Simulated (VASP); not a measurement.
# Nb7P9O40 (a cell with a defect) in VASP: single point with HSE06

Aim: the single point of Nb7P9O40 (a cell with a defect) with HSE06.

Program: VASP 6.6.1. These are calculated values, not measurements. Logs are shortened: lines on timing, memory, paths and dates and some standing lists are left out, and cuts for length are marked.

### 1 The cell of the first run

The cell holds a defect, 56 atoms: a = 9.120 Å, b = 9.120 Å, c = 8.144 Å, α = 90.00°, β = 90.00°, γ = 90.00°.

### 2 Single point, HSE06, collinear spin, zero start

POSCAR

```
Nb7P9O40
1.0
    6.4484897000      6.4484897000      0.0000000000
   -6.4484897000      6.4484897000      0.0000000000
    0.0000000000      0.0000000000      8.1441804500
Nb P O
7 9 40
Direct
    0.2523185126      0.7509256637      0.1108354347
    0.7508424375      0.2524116571      0.1108333154
    0.7533424851      0.7534256027      0.3855603141
    0.2512195073      0.7504126312      0.6094683659
    0.7503285780      0.2513004968      0.6094664655
    0.2500844432      0.2501776826      0.9084415748
    0.7506810400      0.7507728319      0.8927378564
    0.2510194898      0.2510793092      0.3426159094
    0.0081691332      0.4955461047      0.2524381066
    0.4954878904      0.0082815037      0.2524447090
    0.0083597267      0.0084202162      0.2528495148
    0.4946097342      0.4947193123      0.2522046732
    0.0016721616      0.4997466057      0.7509735567
    0.4996561272      0.0017498112      0.7509733067
    0.0011422964      0.0012405978      0.7521924672
    0.4995331684      0.4996158690      0.7501501821
    0.2392844700      0.7506995618      0.3944992206
    0.7505497163      0.2393844503      0.3944949611
    0.2497843704      0.2498438300      0.1358303916
    0.7369025570      0.7369535436      0.1086405907
    0.3879261798      0.3882534679      0.3467283367
    0.9108720554      0.9110250218      0.3632125914
    0.1135800576      0.1133647420      0.3503564401
    0.5897328174      0.5897543397      0.3634083843
    0.1125197053      0.3883855831      0.3482434696
    0.5932207688      0.9127920847      0.3628771065
    0.3885751138      0.1128749891      0.3482819068
    0.9127752263      0.5933664446      0.3628789150
    0.1021767287      0.5940272014      0.1417996874
    0.5940815769      0.1021104307      0.1417414529
    0.4010796151      0.9053588447      0.1455458188
    0.9051098795      0.4013417326      0.1454649186
    0.3994763726      0.5945762869      0.1425982391
    0.9075123822      0.1024411327      0.1447636608
    0.1021643611      0.9074490104      0.1446687457
    0.5943315606      0.3994197183      0.1426380234
    0.2403192753      0.7514838810      0.8959432956
    0.7513540493      0.2403844638      0.8959432638
    0.2516880983      0.2517925918      0.5392498369
    0.7377631328      0.7378389820      0.5993189122
    0.3990886705      0.3992740828      0.8536724998
    0.9033783940      0.9035960424      0.8616647868
    0.1001093860      0.1001402343      0.8583925932
    0.5952200174      0.5952193184      0.8609141454
    0.0991311631      0.3991628838      0.8572091362
    0.5974703241      0.9045653631      0.8595827261
    0.3991451860      0.0993071454      0.8571815979
    0.9045808227      0.5976771275      0.8595555126
    0.0993943891      0.5958569109      0.6422776976
    0.5958848088      0.0993725443      0.6422969511
    0.4023375868      0.9027806998      0.6431185426
    0.9026071998      0.4025041509      0.6431419780
    0.4019713308      0.5975686378      0.6417366162
    0.9031144634      0.0979714977      0.6440201577
    0.0977902046      0.9030931462      0.6440677043
    0.5973946301      0.4019659651      0.6417378200
```

INCAR.step1

```
SYSTEM = Nb7P9O40
PREC = Accurate
ENCUT = 520
EDIFF = 1E-5
ISMEAR = -1
SIGMA = 0.01
LREAL = Auto
LASPH = .True.
NELM = 150
ALGO = Normal
ISIF = 2
LWAVE = .True.
LCHARG = .False.
ISPIN = 2
MAGMOM = 0 0 0 0 0 0 0 0 0 0 0 0 0 0 0 0 0 0 0 0 0 0 0 0 0 0 0 0 0 0 0 0 0 0 0 0 0 0 0 0 0 0 0 0 0 0 0 0 0 0 0 0 0 0 0 0
LORBIT = 11
NUPDOWN = 0.0
LMAXMIX = 4
NBANDS = 226
GGA = PE
LUSENCCL = .False.
```

INCAR.step2

```
SYSTEM = Nb7P9O40
PREC = Accurate
ENCUT = 520
EDIFF = 1E-6
ISMEAR = -1
SIGMA = 0.01
LREAL = Auto
LASPH = .True.
NELM = 150
ALGO = Normal
ISIF = 2
LWAVE = .False.
LCHARG = .False.
ISPIN = 2
MAGMOM = 0 0 0 0 0 0 0 0 0 0 0 0 0 0 0 0 0 0 0 0 0 0 0 0 0 0 0 0 0 0 0 0 0 0 0 0 0 0 0 0 0 0 0 0 0 0 0 0 0 0 0 0 0 0 0 0
LORBIT = 11
NUPDOWN = 0.0
LMAXMIX = 4
GGA = PE
LHFCALC = .True.
HFSCREEN = 0.2079
PRECFOCK = Fast
NBANDS = 226
ISTART = 1
LUSENCCL = .False.
```

KPOINTS

```
Automatic mesh
0
Gamma
  1 1 1
  0 0 0
```

Potentials or basis: VASP PAW PBE potentials, release 64 (Nb_sv, P, O).

Command:

```sh
$ cat potpaw_PBE.64/Nb_sv/POTCAR potpaw_PBE.64/P/POTCAR potpaw_PBE.64/O/POTCAR > POTCAR
$ cp INCAR.step1 INCAR
$ mpirun -np 1 vasp_gam > vasp.out
$ cp INCAR.step2 INCAR
$ mpirun -np 1 vasp_gam > vasp.out
```

OUTCAR:

```text
SYSTEM = Nb7P9O40
   PREC = Accurate
   ENCUT = 520
   EDIFF = 1E-6
   ISMEAR = -1
   LREAL = Auto
   LASPH = .True.
   NELM = 150
   ISIF = 2
   ISPIN = 2
   LORBIT = 11
   NUPDOWN = 0.0
   GGA = PE
   LHFCALC = .True.
   HFSCREEN = 0.2079
   PRECFOCK = Fast
   ISTART = 1

 ion  position               nearest neighbor table
   1  0.252  0.751  0.111-  37 1.75  33 1.98  31 1.98  29 2.00  35 2.00  17 2.31
   2  0.751  0.252  0.111-  38 1.75  36 1.98  32 1.98  30 2.00  34 2.00  18 2.31
   3  0.753  0.753  0.386-  40 1.75  22 2.04  26 2.07  28 2.07  24 2.12  20 2.27
   4  0.251  0.750  0.609-  17 1.75  53 1.98  51 1.98  49 1.99  55 1.99  37 2.34
   5  0.750  0.251  0.609-  18 1.75  56 1.98  52 1.98  50 1.99  54 1.99  38 2.34
   6  0.250  0.250  0.908-  19 1.85  41 1.97  43 1.98  47 1.98  45 1.98
   7  0.751  0.751  0.893-  20 1.77  42 1.99  48 2.00  46 2.00  44 2.02  40 2.40
   8  0.251  0.251  0.343-  39 1.60  19 1.68  21 1.77  23 1.78  27 1.78  25 1.78
   9  0.008  0.496  0.252-  29 1.53  28 1.54  32 1.54  25 1.57
  10  0.495  0.008  0.252-  30 1.53  26 1.54  31 1.54  27 1.57
  11  0.008  0.008  0.253-  34 1.53  35 1.53  22 1.55  23 1.57
  12  0.495  0.495  0.252-  24 1.52  36 1.54  33 1.54  21 1.58
  13  0.002  0.500  0.751-  49 1.53  48 1.54  52 1.54  45 1.54
  14  0.500  0.002  0.751-  50 1.53  46 1.54  51 1.54  47 1.54
  15  0.001  0.001  0.752-  55 1.53  54 1.53  43 1.54  42 1.54
  16  0.500  0.500  0.750-  44 1.53  56 1.54  53 1.54  41 1.55
  17  0.239  0.751  0.394-   4 1.75   1 2.31
  18  0.751  0.239  0.394-   5 1.75   2 2.31
  19  0.250  0.250  0.136-   8 1.68   6 1.85
  20  0.737  0.737  0.109-   7 1.77   3 2.27
  21  0.388  0.388  0.347-  12 1.58   8 1.77
  22  0.911  0.911  0.363-  11 1.55   3 2.04
[... 14 lines left out ...]
  37  0.240  0.751  0.896-   1 1.75   4 2.34
  38  0.751  0.240  0.896-   2 1.75   5 2.34
  39  0.252  0.252  0.539-   8 1.60
  40  0.738  0.738  0.599-   3 1.75   7 2.40
  41  0.399  0.399  0.854-  16 1.55   6 1.97
  42  0.903  0.904  0.862-  15 1.54   7 1.99
  43  0.100  0.100  0.858-  15 1.54   6 1.98
  44  0.595  0.595  0.861-  16 1.53   7 2.02
  45  0.099  0.399  0.857-  13 1.54   6 1.98
[... 9 lines left out ...]
  55  0.098  0.903  0.644-  15 1.53   4 1.99
  56  0.597  0.402  0.642-  16 1.54   5 1.98

  LATTYP: Found a simple tetragonal cell.
 ALAT       =     9.1195415906
 C/A-ratio  =     0.8930471306

  Lattice vectors:

 A1 = (   6.4484897000,   6.4484897000,   0.0000000000)
 A2 = (  -6.4484897000,   6.4484897000,   0.0000000000)
 A3 = (   0.0000000000,   0.0000000000,   8.1441804500)

Analysis of symmetry for initial positions (statically):
=====================================================================
 Subroutine PRICEL returns:
 Original cell was already a primitive cell.

 Routine SETGRP: Setting up the symmetry group for a
 simple tetragonal supercell.

 Subroutine GETGRP returns: Found  1 space group operations
 (whereof  1 operations were pure point group operations)
 out of a pool of 16 trial point group operations.

The static configuration has the point symmetry C_1 .

Analysis of symmetry for dynamics (positions and initial velocities):
=====================================================================
 Subroutine PRICEL returns:
 Original cell was already a primitive cell.

 Routine SETGRP: Setting up the symmetry group for a
 simple tetragonal supercell.

 Subroutine GETGRP returns: Found  1 space group operations
 (whereof  1 operations were pure point group operations)
 out of a pool of 16 trial point group operations.

The dynamic configuration has the point symmetry C_1 .

Analysis of structural, dynamic, and magnetic symmetry:
=====================================================================
 Subroutine PRICEL returns:
 Original cell was already a primitive cell.

 Routine SETGRP: Setting up the symmetry group for a
 simple tetragonal supercell.

[... 194 lines left out ...]
   ISIF   =      2    stress and relaxation
   ISYM   =      3    0-nonsym 1-usesym 2-fastsym
   POTIM  = 0.5000    time-step for ionic-motion
   TEBEG  =    0.0;   TEEND  =   0.0 temperature during run
   PSTRESS=    0.0 pullay stress
   NELECT =     376.0000    total number of electrons
   NUPDOWN=       0.0000    fix difference up-down
   EMIN   =  10.00;   EMAX   =-10.00  energy-range for DOS
   EFERMI =   0.00;   METHOD = LEGACY
   ISMEAR =    -1;   SIGMA  =   0.01  broadening in eV -4-tet -1-fermi 0-gaus
   EFERMI_NEDOS =   21; number of points for ismear=-14 and -15
   IALGO  =     38    algorithm
   IMIX   =      1    mixing-type and parameters
     AMIX     =   0.40;   BMIX     =  1.00
     AMIX_MAG =   1.60;   BMIX_MAG =  1.00
  volume/ion in A,a.u.               =      12.09        81.62
  Fermi-wavevector in a.u.,A,eV,Ry     =   1.345467  2.542564 24.630366  1.810281
  Thomas-Fermi vector in A             =   2.473377
   LORBIT       =     11    0 simple, 1 ext, 2 COOP (PROOUT), +10 PAW based schemes
   GGA     = PE    functional components
   LHFCALC =     T    Hartree Fock is set to
   PRECFOCK=fast      Normal, Fast or Accurate (Low or Medium for compatibility)
   ENCUT4O =  -1.0   cutoff for four orbital integrals eV
   NKREDX  =     1    reduce k-point grid by
   NKREDY  =     1    reduce k-point grid by
   NKREDZ  =     1    reduce k-point grid by
   AEXX    =    0.2500 exact exchange contribution
   HFSCREEN=    0.2079 screening length (either q_TF or 0.3 A-1)
   HFSCREENC=   0.2079 screening length for correlation (either q_TF or 0.3 A-1)
   ENCUTFOCK=  -1.0 apply spherical cutoff to Coloumb kernel
   IVDW    =     0    specifies the selected vdW correction
   LEPSILON=     F    determine dielectric tensor
   LRPA    =     F    only Hartree local field effects (RPA)
 spin polarized calculation
  energy-cutoff  :      520.00
  volume of cell :      677.32
 maximum number of plane-waves:      9122
 NGX is ok and might be reduce to    70
  NGX = 36; NGY = 36; NGZ = 32

 number of electron     375.9999972 magnetization       0.0000000

 number of electron     375.9999972 magnetization      -0.0000000

 Free energy of the ion-electron system (eV)
  ---------------------------------------------------
  ext. energy  EPLUGINS =         0.00000000
  ---------------------------------------------------
  free energy    TOTEN  =      -560.19757489 eV

  energy without entropy =     -560.19757489  energy(sigma->0) =     -560.19757489

 E-fermi :   4.2503     XC(G=0):  -8.2993

 val. band max:        3.9669425512   @ k =   0.0000   0.0000   0.0000
 cond. band min:       5.4405589481   @ k =   0.0000   0.0000   0.0000
 fundamental gap:      1.4736163969
 Fermi energy:         4.2502702764

 spin component 1

 k-point     1 :       0.0000    0.0000    0.0000
  band No.  band energies     occupation
      1     -58.1242      1.00000
      2     -57.3329      1.00000
      3     -57.3173      1.00000
      4     -56.7140      1.00000
      5     -56.7139      1.00000
      6     -56.6230      1.00000
[... 192 lines left out ...]
    199       6.7608      0.00000
    200       6.9447      0.00000
 Fermi energy:         4.2502702764

 spin component 2

 k-point     1 :       0.0000    0.0000    0.0000
  band No.  band energies     occupation
      1     -58.1242      1.00000
      2     -57.3329      1.00000
      3     -57.3173      1.00000
      4     -56.7140      1.00000
      5     -56.7139      1.00000
      6     -56.6230      1.00000
[... 192 lines left out ...]
    199       6.7608      0.00000
    200       6.9447      0.00000
 [bands above 200 left out]

------------------------ aborting loop because EDIFF is reached ----------------------------------------

  FORCE on cell =-STRESS in cart. coord.  units (eV):
  Direction    XX          YY          ZZ          XY          YZ          ZX
  --------------------------------------------------------------------------------------
  -------------------------------------------------------------------------------------
  Total      -37.7781846    -37.0311303    -23.3905264      0.0018565      0.2470562     -0.0079989
  in kB      -89.3631076    -87.5959740    -55.3295546      0.0043915      0.5844038     -0.0189210
  external PRESSURE =     -77.4295454 kB  Pullay stress =       0.0000000 kB

 VOLUME and BASIS-vectors are now :
 -----------------------------------------------------------------------------
  energy-cutoff  :      520.00
  volume of cell :      677.32
      direct lattice vectors                 reciprocal lattice vectors
     6.448489700  6.448489700  0.000000000     0.077537536  0.077537536 -0.000000000
    -6.448489700  6.448489700  0.000000000    -0.077537536  0.077537536  0.000000000
     0.000000000  0.000000000  8.144180450     0.000000000 -0.000000000  0.122787063

 POSITION                                       TOTAL-FORCE (eV/Angst)
 -----------------------------------------------------------------------------------
     -3.21526      6.46941      0.90266        -0.025206     -0.064614     -0.304650
      3.21413      6.46947      0.90265         0.023405     -0.065246     -0.304454
     -0.00054      9.71638      3.14007        -0.000090     -0.105000      0.732144
     -3.21904      6.45901      4.96362        -0.046198     -0.074440     -0.761336
      3.21798      6.45899      4.96360         0.046254     -0.073808     -0.761864
     -0.00060      3.22594      7.39851         0.000657     -0.022791     -1.125957
[... 48 lines left out ...]
     -5.19299      6.45419      5.24540        -0.594272     -0.068234      0.752129
      1.26022      6.44437      5.22643        -0.556506      0.062926      0.743784
 -----------------------------------------------------------------------------------
    total drift:                               -0.005221      0.011261      0.006036

  FREE ENERGIE OF THE ION-ELECTRON SYSTEM (eV)
  ---------------------------------------------------
  free  energy   TOTEN  =      -560.1975748889 eV

  energy  without entropy=     -560.1975748889  energy(sigma->0) =     -560.19757489

 total charge

# of ion       s       p       d       tot
------------------------------------------
    1        2.198   6.148   2.000  10.346
    2        2.198   6.148   2.000  10.346
    3        2.176   6.111   1.933  10.221
    4        2.198   6.145   1.997  10.340
    5        2.198   6.145   1.997  10.340
    6        2.181   6.114   1.869  10.163
[... 48 lines left out ...]
   55        1.568   3.660   0.000   5.229
   56        1.569   3.660   0.000   5.228
--------------------------------------------------
tot         86.079 201.068  13.759 300.905

 magnetization (x)

# of ion       s       p       d       tot
------------------------------------------
    1       -0.000   0.000   0.000  -0.000
    2        0.000   0.000   0.000   0.000
    3       -0.000  -0.000  -0.000  -0.000
    4        0.000  -0.000   0.000   0.000
    5       -0.000   0.000  -0.000  -0.000
    6        0.000   0.000   0.000   0.000
[... 48 lines left out ...]
   55       -0.000  -0.000   0.000  -0.000
   56        0.000   0.000   0.000   0.000
--------------------------------------------------
tot         -0.000   0.000  -0.000   0.000
```

It took 6.9 min on 1 × NVIDIA H100 80GB with 1 thread of Intel Xeon Platinum 8481C at 2.70GHz (Sapphire Rapids), shared host; peak memory 1.6 GiB.

What came out:

```yaml
Free_energy: -560.1976 eV
Pressure: -7.7 GPa
Largest_force: 6.709 eV/Å
Net_moment: 0.00 μB per cell
Valence_electrons_inside_the_program's_atomic_spheres: Nb 10.35, 10.22, 10.34, 10.16, 10.29 (each value once); P 2.04, 2.37, 2.38 (each value once); O 5.09, 5.15, 5.08, 5.20, 5.24, 5.23, 5.10, 5.07, 5.22 (each value once)
```

Forces on the atoms (eV/Å):
```
Nb  -0.025 -0.065 -0.305
Nb   0.023 -0.065 -0.304
Nb   0.000 -0.105  0.732
Nb  -0.046 -0.074 -0.761
Nb   0.046 -0.074 -0.762
Nb   0.001 -0.023 -1.126
Nb   0.000 -0.129  0.733
P   -0.001  0.091  6.709
P    1.640 -0.019  0.138
P   -1.640 -0.014  0.138
P    0.004  1.645  0.131
P   -0.001 -1.626  0.194
P    0.052 -0.007 -1.069
P   -0.051 -0.007 -1.068
P    0.001  0.034 -1.067
P    0.000 -0.032 -1.044
O    0.080  0.080  0.852
O   -0.079  0.081  0.852
O   -0.001  0.019 -1.855
O    0.000  0.237 -0.888
O    0.001  1.932 -1.364
O    0.000 -0.617 -0.195
O   -0.004 -1.952 -1.366
O    0.000  0.441 -0.286
O   -1.939  0.013 -1.348
O    0.563 -0.032 -0.232
O    1.937  0.010 -1.348
O   -0.562 -0.032 -0.233
O   -0.275 -0.194  0.269
O    0.275 -0.194  0.268
O    0.265  0.172  0.220
O   -0.266  0.170  0.220
O    0.131  0.278  0.223
O    0.216 -0.273  0.254
O   -0.214 -0.272  0.253
O   -0.131  0.277  0.224
O    0.076  0.077  0.467
O   -0.076  0.078  0.467
O    0.001 -0.008 -1.668
O    0.000  0.267 -0.933
O    0.001 -0.621  0.324
O    0.001 -0.046 -0.284
O    0.000  0.621  0.256
O    0.000 -0.011 -0.354
O    0.602  0.016  0.270
O    0.037 -0.029 -0.299
O   -0.603  0.014  0.271
O   -0.036 -0.029 -0.299
O   -0.081 -0.573  0.768
O    0.080 -0.574  0.767
O    0.062  0.577  0.732
O   -0.062  0.577  0.732
O    0.557  0.063  0.744
O    0.594 -0.069  0.752
O   -0.594 -0.068  0.752
O   -0.557  0.063  0.744
```

Stress tensor (GPa, compression positive):
```
-8.94  0.00  0.00
 0.00 -8.76  0.06
 0.00  0.06 -5.53
```

Caveat: the k points lie up to 0.77 Å⁻¹ apart; the PAW data sets were made with another functional, which shifts forces and pressure a little; the total moment is fixed, so each spin has its own Fermi level.
